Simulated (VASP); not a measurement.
# Sr3Hg (Pm-3m) in VASP: notebook, part 2 of 2

VASP 6.6.1. Earlier steps stand in the parts before.

**3. Single point, PBEsol**

INCAR reads:

```
SYSTEM = Sr3Hg
  PREC = Accurate
  ENCUT = 520
  EDIFF = 1E-6
  ISMEAR = -1
  SIGMA = 0.05
  LREAL = .False.
  LASPH = .True.
  NELM = 60
  ALGO = Normal
  ISIF = 2
  LWAVE = .False.
  LCHARG = .False.
  GGA = PS
  NBANDS = 29
```

KPOINTS reads:

```
regular mesh
0
Gamma
  3 3 3
  0 0 0
```

POSCAR reads:

```
Sr3Hg
1.0
    5.5130000000      0.0000000000      0.0000000000
    0.0000000000      5.5130000000      0.0000000000
    0.0000000000      0.0000000000      5.5130000000
Sr Hg
3 1
Direct
    0.5000000000      0.5000000000      0.0000000000
    0.0000000000      0.5000000000      0.5000000000
    0.5000000000      0.0000000000      0.5000000000
    0.0000000000      0.0000000000      0.0000000000
```

Potentials or basis: VASP PAW PBE potentials, release 64 (Sr_sv, Hg).

Launch:

```
cat potpaw_PBE.64/Sr_sv/POTCAR potpaw_PBE.64/Hg/POTCAR > POTCAR
mpirun -np 1 vasp_std > vasp.out
```

OUTCAR:

```text
SYSTEM = Sr3Hg
   PREC = Accurate
   ENCUT = 520
   EDIFF = 1E-6
   ISMEAR = -1
   LREAL = .False.
   LASPH = .True.
   NELM = 60
   ISIF = 2
   GGA = PS

 ion  position               nearest neighbor table
   1  0.500  0.500  0.000-   2 3.90   3 3.90   4 3.90   2 3.90   3 3.90   3 3.90   4 3.90   3 3.90
                             2 3.90   4 3.90   2 3.90   4 3.90
   2  0.000  0.500  0.500-   1 3.90   3 3.90   4 3.90   1 3.90   4 3.90   3 3.90   4 3.90   4 3.90
                             1 3.90   3 3.90   1 3.90   3 3.90
   3  0.500  0.000  0.500-   1 3.90   2 3.90   4 3.90   1 3.90   4 3.90   1 3.90   2 3.90   1 3.90
                             2 3.90   4 3.90   4 3.90   2 3.90
   4  0.000  0.000  0.000-   1 3.90   2 3.90   3 3.90   2 3.90   3 3.90   1 3.90   2 3.90   2 3.90
                             1 3.90   3 3.90   3 3.90   1 3.90

  LATTYP: Found a simple cubic cell.
 ALAT       =     5.5130000000

  Lattice vectors:

 A1 = (   5.5130000000,   0.0000000000,   0.0000000000)
 A2 = (   0.0000000000,   5.5130000000,   0.0000000000)
 A3 = (   0.0000000000,   0.0000000000,   5.5130000000)

Analysis of symmetry for initial positions (statically):
=====================================================================
 Subroutine PRICEL returns:
 Original cell was already a primitive cell.

 Routine SETGRP: Setting up the symmetry group for a
 simple cubic supercell.

 Subroutine GETGRP returns: Found 48 space group operations
 (whereof 48 operations were pure point group operations)
 out of a pool of 48 trial point group operations.

The static configuration has the point symmetry O_h .

Analysis of symmetry for dynamics (positions and initial velocities):
=====================================================================
 Subroutine PRICEL returns:
 Original cell was already a primitive cell.

 Routine SETGRP: Setting up the symmetry group for a
 simple cubic supercell.
[... 105 lines left out ...]
   IALGO  =     38    algorithm
   IMIX   =      4    mixing-type and parameters
     AMIX     =   0.40;   BMIX     =  1.00
     AMIX_MAG =   1.60;   BMIX_MAG =  1.00
  volume/ion in A,a.u.               =      41.89       282.68
  Fermi-wavevector in a.u.,A,eV,Ry     =   1.032214  1.950602 14.496554  1.065467
  Thomas-Fermi vector in A             =   2.166401
   LORBIT       =      0    0 simple, 1 ext, 2 COOP (PROOUT), +10 PAW based schemes
   GGA     = PS    functional components
   LHFCALC =     F    Hartree Fock is set to
   AEXX    =    0.0000 exact exchange contribution
   IVDW    =     0    specifies the selected vdW correction
   LEPSILON=     F    determine dielectric tensor
   LRPA    =     F    only Hartree local field effects (RPA)
 non-spin polarized calculation
  energy-cutoff  :      520.00
  volume of cell :      167.56
 maximum number of plane-waves:      4553
 NGX is ok and might be reduce to    42
   NGX = 21   NGY = 21   NGZ = 21

 number of electron      42.0000002 magnetization

 Free energy of the ion-electron system (eV)
  ---------------------------------------------------
  ext. energy  EPLUGINS =         0.00000000
  ---------------------------------------------------
  free energy    TOTEN  =        -6.62826119 eV

  energy without entropy =       -6.57078753  energy(sigma->0) =       -6.59952436

 E-fermi :   2.1415     XC(G=0):  -8.3203

 val. band max:        1.8077955667   @ k =   0.3333   0.3333   0.0000
 cond. band min:       2.1418521341   @ k =   0.3333   0.3333   0.3333
 fundamental gap:      0.3340565674
 Fermi energy:         2.1414593137

 k-point     1 :       0.0000    0.0000    0.0000
  band No.  band energies     occupation
      1     -34.3511      2.00000
      2     -34.3039      2.00000
      3     -34.3039      2.00000
      4     -16.5122      2.00000
      5     -16.5122      2.00000
      6     -16.5122      2.00000
[... 117 lines left out ...]
     28       4.9368      0.00000
     29       5.0252      0.00000

------------------------ aborting loop because EDIFF is reached ----------------------------------------

  FORCE on cell =-STRESS in cart. coord.  units (eV):
  Direction    XX          YY          ZZ          XY          YZ          ZX
  --------------------------------------------------------------------------------------
  -------------------------------------------------------------------------------------
  Total       -1.4447670     -1.4447670     -1.4447670     -0.0000000      0.0000000     -0.0000000
  in kB      -13.8147943    -13.8147943    -13.8147943     -0.0000000      0.0000000     -0.0000000
  external PRESSURE =     -13.8147943 kB  Pullay stress =       0.0000000 kB

 VOLUME and BASIS-vectors are now :
 -----------------------------------------------------------------------------
  energy-cutoff  :      520.00
  volume of cell :      167.56
      direct lattice vectors                 reciprocal lattice vectors
     5.513000000  0.000000000  0.000000000     0.181389443  0.000000000  0.000000000
     0.000000000  5.513000000  0.000000000     0.000000000  0.181389443  0.000000000
     0.000000000  0.000000000  5.513000000     0.000000000  0.000000000  0.181389443

 POSITION                                       TOTAL-FORCE (eV/Angst)
 -----------------------------------------------------------------------------------
      2.75650      2.75650      0.00000         0.000000      0.000000      0.000000
      0.00000      2.75650      2.75650         0.000000      0.000000      0.000000
      2.75650      0.00000      2.75650         0.000000      0.000000      0.000000
      0.00000      0.00000      0.00000         0.000000      0.000000      0.000000
 -----------------------------------------------------------------------------------
    total drift:                                0.000000     -0.000000     -0.000000

  FREE ENERGIE OF THE ION-ELECTRON SYSTEM (eV)
  ---------------------------------------------------
  free  energy   TOTEN  =        -6.6282611898 eV

  energy  without entropy=       -6.5707875333  energy(sigma->0) =       -6.59952436
```

OSZICAR:

```text
N       E                     dE             d eps       ncg     rms          rms(c)
DAV:   1     0.290046873755E+03    0.29005E+03   -0.19457E+04   232   0.128E+03
DAV:   2     0.181989101940E+02   -0.27185E+03   -0.26429E+03   252   0.311E+02
DAV:   3    -0.570300238546E+01   -0.23902E+02   -0.23414E+02   363   0.702E+01
DAV:   4    -0.692496492246E+01   -0.12220E+01   -0.12197E+01   336   0.129E+01
DAV:   5    -0.697153644657E+01   -0.46572E-01   -0.46563E-01   347   0.215E+00    0.265E+01
DAV:   6    -0.664497178796E+01    0.32656E+00   -0.11341E+00   262   0.479E+00    0.135E+01
DAV:   7    -0.663247755966E+01    0.12494E-01   -0.13315E-01   336   0.183E+00    0.192E+00
DAV:   8    -0.662801105477E+01    0.44665E-02   -0.26431E-02   318   0.631E-01    0.815E-01
DAV:   9    -0.662812187450E+01   -0.11082E-03   -0.29020E-03   315   0.263E-01    0.200E-01
DAV:  10    -0.662824482349E+01   -0.12295E-03   -0.24796E-04   352   0.650E-02    0.536E-02
DAV:  11    -0.662826033269E+01   -0.15509E-04   -0.32793E-05   278   0.271E-02    0.114E-02
DAV:  12    -0.662826118979E+01   -0.85710E-06   -0.35646E-06   232   0.770E-03
   1 F= -.66282612E+01 E0= -.65995244E+01  d E =-.574737E-01
```

stdout:

```text
POSCAR found type information on POSCAR SrHg
 POSCAR found :  2 types and       4 ions
 scaLAPACK will be used
 -----------------------------------------------------------------------------
|                                                                             |
|                                                                             |
|     You enforced a specific xc type in the INCAR file but a different       |
|     I HOPE YOU KNOW WHAT YOU ARE DOING!                                     |
|                                                                             |
 -----------------------------------------------------------------------------

 LDA part: xc-table for (Slater+PW92), standard interpolation
 POSCAR, INCAR and KPOINTS ok, starting setup
 FFT: planning ... GRIDC
 FFT: planning ... GRID_SOFT
 FFT: planning ... GRID
 WAVECAR not read
 entering main loop
```

Run time: 16 s. Hardware: 1 thread of Intel Xeon Platinum 8488C (Sapphire Rapids), shared host; peak memory 0.24 GiB.

Results:

```yaml
Free_energy: -6.6283 eV
Pressure: -1.4 GPa
Band_gap_on_the_k_mesh: none (metal or under the smearing width)
```

Caveat: the k mesh is coarse (spacing up to 0.38 Å⁻¹), so the values aren't converged; the PAW data sets were made with another functional, which shifts forces and pressure a little. The run has no spin-orbit coupling, so splittings on Hg are missing.

**4. Single point, PBEsol**

INCAR reads:

```
PREC = Accurate
ENCUT = 520
EDIFF = 1E-7
ISMEAR = -1
SIGMA = 0.05
LREAL = False
LASPH = True
NELM = 60
ALGO = Normal
ISIF = 2
LWAVE = False
LCHARG = True
GGA = PS
LELF = True
LVHAR = True
NBANDS = 29
```

KPOINTS reads:

```
regular mesh
0
Gamma
  4 4 4
```

POSCAR is that of step 3.

Potentials or basis: VASP PAW PBE potentials, release 64 (Sr_sv, Hg).

Launch:

```
cat potpaw_PBE.64/Sr_sv/POTCAR potpaw_PBE.64/Hg/POTCAR > POTCAR
mpirun -np 1 vasp_std > vasp.out
```

OUTCAR:

```text
PREC = Accurate
   ENCUT = 520
   EDIFF = 1E-7
   ISMEAR = -1
   LREAL = False
   LASPH = True
   NELM = 60
   ISIF = 2
   GGA = PS

 ion  position               nearest neighbor table
   1  0.500  0.500  0.000-   2 3.90   3 3.90   4 3.90   2 3.90   3 3.90   3 3.90   4 3.90   3 3.90
                             2 3.90   4 3.90   2 3.90   4 3.90
   2  0.000  0.500  0.500-   1 3.90   3 3.90   4 3.90   1 3.90   4 3.90   3 3.90   4 3.90   4 3.90
                             1 3.90   3 3.90   1 3.90   3 3.90
   3  0.500  0.000  0.500-   1 3.90   2 3.90   4 3.90   1 3.90   4 3.90   1 3.90   2 3.90   1 3.90
[... 508 lines left out ...]
  --------------------------------------------------------------------------------------
  -------------------------------------------------------------------------------------
  Total       -1.3642532     -1.3642532     -1.3642532     -0.0000000     -0.0000000      0.0000000
  in kB      -13.0449247    -13.0449247    -13.0449247     -0.0000000     -0.0000000      0.0000000
  external PRESSURE =     -13.0449247 kB  Pullay stress =       0.0000000 kB

 VOLUME and BASIS-vectors are now :
 -----------------------------------------------------------------------------
  energy-cutoff  :      520.00
  volume of cell :      167.56
      direct lattice vectors                 reciprocal lattice vectors
     5.513000000  0.000000000  0.000000000     0.181389443  0.000000000  0.000000000
     0.000000000  5.513000000  0.000000000     0.000000000  0.181389443  0.000000000
     0.000000000  0.000000000  5.513000000     0.000000000  0.000000000  0.181389443

 POSITION                                       TOTAL-FORCE (eV/Angst)
 -----------------------------------------------------------------------------------
      2.75650      2.75650      0.00000         0.000000      0.000000      0.000000
      0.00000      2.75650      2.75650         0.000000      0.000000      0.000000
      2.75650      0.00000      2.75650         0.000000      0.000000      0.000000
      0.00000      0.00000      0.00000         0.000000      0.000000      0.000000
 -----------------------------------------------------------------------------------
    total drift:                                0.000000     -0.000000     -0.000000

  FREE ENERGIE OF THE ION-ELECTRON SYSTEM (eV)
  ---------------------------------------------------
  free  energy   TOTEN  =        -6.6185942196 eV

  energy  without entropy=       -6.5671416512  energy(sigma->0) =       -6.59286794
```

OSZICAR:

```text
N       E                     dE             d eps       ncg     rms          rms(c)
DAV:   1     0.283195000279E+03    0.28320E+03   -0.19943E+04   580   0.128E+03
DAV:   2     0.162864679177E+02   -0.26691E+03   -0.25995E+03   640   0.311E+02
DAV:   3    -0.585422710508E+01   -0.22141E+02   -0.21816E+02   918   0.679E+01
DAV:   4    -0.687271873914E+01   -0.10185E+01   -0.10159E+01   827   0.121E+01
DAV:   5    -0.691221879669E+01   -0.39500E-01   -0.39494E-01   838   0.198E+00    0.246E+01
DAV:   6    -0.663398424557E+01    0.27823E+00   -0.97015E-01   673   0.462E+00    0.134E+01
DAV:   7    -0.662177371122E+01    0.12211E-01   -0.14146E-01   838   0.180E+00    0.217E+00
DAV:   8    -0.661830135175E+01    0.34724E-02   -0.21353E-02   862   0.605E-01    0.365E-01
DAV:   9    -0.661847304897E+01   -0.17170E-03   -0.16843E-03   784   0.171E-01    0.137E-01
DAV:  10    -0.661858626691E+01   -0.11322E-03   -0.17231E-04   915   0.586E-02    0.322E-02
DAV:  11    -0.661859393859E+01   -0.76717E-05   -0.22289E-05   784   0.227E-02    0.840E-03
DAV:  12    -0.661859467089E+01   -0.73230E-06   -0.23302E-06   848   0.729E-03    0.583E-03
DAV:  13    -0.661859447682E+01    0.19407E-06   -0.44718E-07   569   0.233E-03    0.125E-03
DAV:  14    -0.661859429243E+01    0.18439E-06   -0.64551E-08   441   0.116E-03    0.751E-04
DAV:  15    -0.661859421963E+01    0.72804E-07   -0.19721E-08   415   0.646E-04
   1 F= -.66185942E+01 E0= -.65928679E+01  d E =-.514526E-01
```

Wall time 41 s (1 thread of Intel Xeon Platinum 8488C (Sapphire Rapids), shared host); peak memory 0.26 GiB.

What came out:

* Free energy: -6.6186 eV
* Pressure: -1.3 GPa
* Band gap on the k mesh: none (metal or under the smearing width)

Caveat: the PAW data sets were made with another functional, which shifts forces and pressure a little.

**5. Single point, PBEsol**

INCAR reads:

```
SYSTEM = Sr3Hg
PREC = Accurate ; ENCUT = 520
EDIFF = 1E-7 ; ISMEAR = -1
SIGMA = 0.05 ; LREAL = .FALSE.
LASPH = .TRUE. ; NELM = 60
ALGO = Normal ; ISIF = 2
LWAVE = .FALSE. ; LCHARG = .FALSE.
GGA = PS ; NBANDS = 29
```

KPOINTS reads:

```
regular mesh
0
G
  5 5 5
  0 0 0
```

POSCAR is that of step 4.

Launch:

```
cat potpaw_PBE.64/Sr_sv/POTCAR potpaw_PBE.64/Hg/POTCAR > POTCAR
mpirun -np 1 vasp_std > vasp.out
```

Wall time 34 s (1 thread of Intel Xeon Platinum 8488C (Sapphire Rapids), shared host); peak memory 0.26 GiB.

It converged, with:

| Quantity | Value |
| --- | --- |
| Free energy | -6.5888 eV |
| Pressure | -1.2 GPa |
| Band gap on the k mesh | none (metal or under the smearing width) |

Levels at points of the mesh, in eV from the Fermi level:
| k point | band 19 | band 20 | band 21 | band 22 | band 23 | band 24 |
| --- | --- | --- | --- | --- | --- | --- |
| (0.00, 0.00, 0.00) | -1.83 | 0.32 | 0.32 | 0.85 | 0.85 | 0.85 |

Caveat: the PAW data sets were made with another functional, which shifts forces and pressure a little. Spin-orbit coupling is left out, which matters for the levels of Hg.

**6. The runs side by side**

| k mesh | mesh quality | gap on the mesh (eV) | pressure (GPa) |
| --- | --- | --- | --- |
| 2 × 2 × 2 | coarse | none | -1.2 |
| 3 × 3 × 3 | coarse | none | -1.4 |
| 4 × 4 × 4 | not flagged | none | -1.3 |
| 5 × 5 × 5 | not flagged | none | -1.2 |

Alike in all rows: task single point; level PBEsol; potentials or basis VASP PAW PBE potentials, release 64 (Sr_sv, Hg); no spin polarisation; cell as given; cutoff (eV) 520; smearing fermi-dirac 0.05 eV.

Caveats: some runs use coarse meshes; the PAW data sets were made with another functional, which shifts forces and pressure a little.

Absolute energies hang on the potentials; compare differences alone.
